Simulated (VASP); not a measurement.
# SnTe: molecular dynamics with a thermostat

SnTe, Fm-3m (no. 225), 8 atoms in the cell. PBE, molecular dynamics; PAW potentials Te, Sn (PBE set).

Ensemble: NVT; Temperature set (K): 1000.

## Input

INCAR:
```
SYSTEM = SnTe
ALGO     = Normal         ! electronic algorithm
ANDERSEN_PROB= 0.05         
EDIFF    = 1E-5           ! SCF threshold, eV
ENCUT    = 200            ! plane-wave cutoff, eV
GGA      = PE             ! functional
IBRION   = 0              ! ionic algorithm
ISIF     = 2              ! what is computed and relaxed
ISMEAR   = 0              ! smearing method
ISYM     = 0            
KPAR     = 2            
LASPH    = .True.         ! aspherical terms in the spheres
LCHARG   = .False.        ! write CHGCAR
LREAL    = Auto         
LWAVE    = .False.        ! write WAVECAR
MDALGO   = 1            
NELM     = 60             ! most SCF steps
NELMIN   = 4            
NSW      = 80             ! ionic steps
POTIM    = 4.0            ! step
PREC     = Normal         ! precision mode
RANDOM_SEED= 654223 0 0   
SIGMA    = 0.05           ! smearing width, eV
TEBEG    = 1000         
TEEND    = 1000          
```

KPOINTS:
```
k-points
0
Monkhorst-Pack
  2 2 2
```

POSCAR:
```
SnTe
1.0
    6.3017000000      0.0000000000      0.0000000000
    0.0000000000      6.3017000000      0.0000000000
    0.0000000000      0.0000000000      6.3017000000
Te Sn
4 4
Direct
    0.5000000000      0.0000000000      0.0000000000
    0.5000000000      0.5000000000      0.5000000000
    0.0000000000      0.0000000000      0.5000000000
    0.0000000000      0.5000000000      0.0000000000
    0.0000000000      0.0000000000      0.0000000000
    0.0000000000      0.5000000000      0.5000000000
    0.5000000000      0.0000000000      0.5000000000
    0.5000000000      0.5000000000      0.0000000000
```

Commands:
```
cat potpaw_PBE.64/Te/POTCAR potpaw_PBE.64/Sn/POTCAR > POTCAR
mpirun -np 2 vasp_std > vasp.out
```

## Result

- Mean temperature (K): 727
- Rise of the mean potential energy above the start (meV/atom): 72.7
- Electronic steps per ionic step after the first: 4.1

Course of the run:

| Time (fs) | Temperature (K) | Potential energy less the first (meV/atom) |
|---|---|---|
| 4 | 1000 | 0.0 |
| 28 | 1051 | 14.0 |
| 52 | 766 | 56.0 |
| 76 | 457 | 91.0 |
| 100 | 525 | 86.3 |
| 124 | 642 | 94.7 |
| 148 | 782 | 102.3 |
| 176 | 467 | 104.3 |
| 200 | 560 | 97.1 |
| 224 | 523 | 83.1 |
| 248 | 724 | 69.5 |
| 272 | 826 | 64.3 |
| 296 | 935 | 63.5 |
| 320 | 1108 | 43.8 |

REPORT:
```
MDALGO =   1
         ANDERSEN_PROB =  0.05000000
               SCALING =       0
                 CNEXP =     9.000   14.000
           RANDOM_SEED =            654223                0                0

   original number of atomic DOF:         21
   number of independent constraints:      0
   number of active DOF:                  21

========================================
         MD step No.       1
========================================

  Atomic velocities initialized by STEP_tb

  >Energies
                    E_tot             E_pot             E_kin               EPS                ES
   e_b>   -0.31804843E+02   -0.32709669E+02    0.90482618E+00    0.00000000E+00    0.00000000E+00

  >Temperature
               T_sim     T_inst
   tmprt>   1000.000   1000.001

  >Thermostat, num. of collisions:                0

           RANDOM_SEED =            654223              102                0

[... steps left out ...]

========================================
         MD step No.      80
========================================

  >Energies
                    E_tot             E_pot             E_kin               EPS                ES
   e_b>   -0.31356474E+02   -0.32359048E+02    0.10025733E+01    0.00000000E+00    0.00000000E+00

  >Temperature
               T_sim     T_inst
   tmprt>   1000.000   1108.029

  >Thermostat, num. of collisions:                0

           RANDOM_SEED =            654223             5000                0
```

OSZICAR:
```
N       E                     dE             d eps       ncg     rms          rms(c)
DAV:   1     0.106182643875E+03    0.10618E+03   -0.83832E+03   200   0.582E+02
DAV:   2    -0.240589504153E+02   -0.13024E+03   -0.12873E+03   245   0.132E+02
DAV:   3    -0.326571320738E+02   -0.85982E+01   -0.85770E+01   272   0.377E+01
DAV:   4    -0.327964956300E+02   -0.13936E+00   -0.13933E+00   247   0.559E+00
DAV:   5    -0.328004664953E+02   -0.39709E-02   -0.39706E-02   263   0.892E-01    0.128E+01
DAV:   6    -0.327048198456E+02    0.95647E-01   -0.29129E-01   219   0.178E+00    0.812E+00
DAV:   7    -0.327154235158E+02   -0.10604E-01   -0.21479E-01   262   0.162E+00    0.499E-01
DAV:   8    -0.327089235544E+02    0.65000E-02   -0.40168E-02   204   0.725E-01    0.535E-01
DAV:   9    -0.327097429740E+02   -0.81942E-03   -0.24222E-03   256   0.261E-01    0.615E-01
DAV:  10    -0.327096608950E+02    0.82079E-04   -0.48462E-04   272   0.705E-02    0.234E-01
DAV:  11    -0.327096768400E+02   -0.15945E-04   -0.52461E-05   272   0.278E-02    0.366E-01
DAV:  12    -0.327096691413E+02    0.76987E-05   -0.27067E-05   216   0.238E-02
[... left out ...]
     77 T=  1023. E= -.31356275E+02 F= -.32281532E+02 E0= -.32281532E+02  EK= 0.92526E+00 SP= 0.00E+00 SK= 0.00E+00
     79 T=  1082. E= -.31356485E+02 F= -.32335836E+02 E0= -.32335836E+02  EK= 0.97935E+00 SP= 0.00E+00 SK= 0.00E+00
[... last step whole ...]
       N       E                     dE             d eps       ncg     rms          rms(c)
DAV:   1    -0.323590231238E+02   -0.23187E-01   -0.13200E-02   236   0.139E+00    0.128E-02
DAV:   2    -0.323590482436E+02   -0.25120E-04   -0.29158E-04   254   0.577E-02    0.172E-02
DAV:   3    -0.323590482148E+02    0.28794E-07   -0.35336E-06   192   0.925E-03    0.146E-02
DAV:   4    -0.323590477359E+02    0.47893E-06   -0.14932E-06   136   0.632E-03
     80 T=  1108. E= -.31356474E+02 F= -.32359048E+02 E0= -.32359048E+02  EK= 0.10026E+01 SP= 0.00E+00 SK= 0.00E+00
```

Limits: 320 fs of 8 atoms are too short for converged averages.

VASP 6.6.1 took 214 s on 2 cores (Intel Xeon Platinum 8488C (Sapphire Rapids)), a shared host.
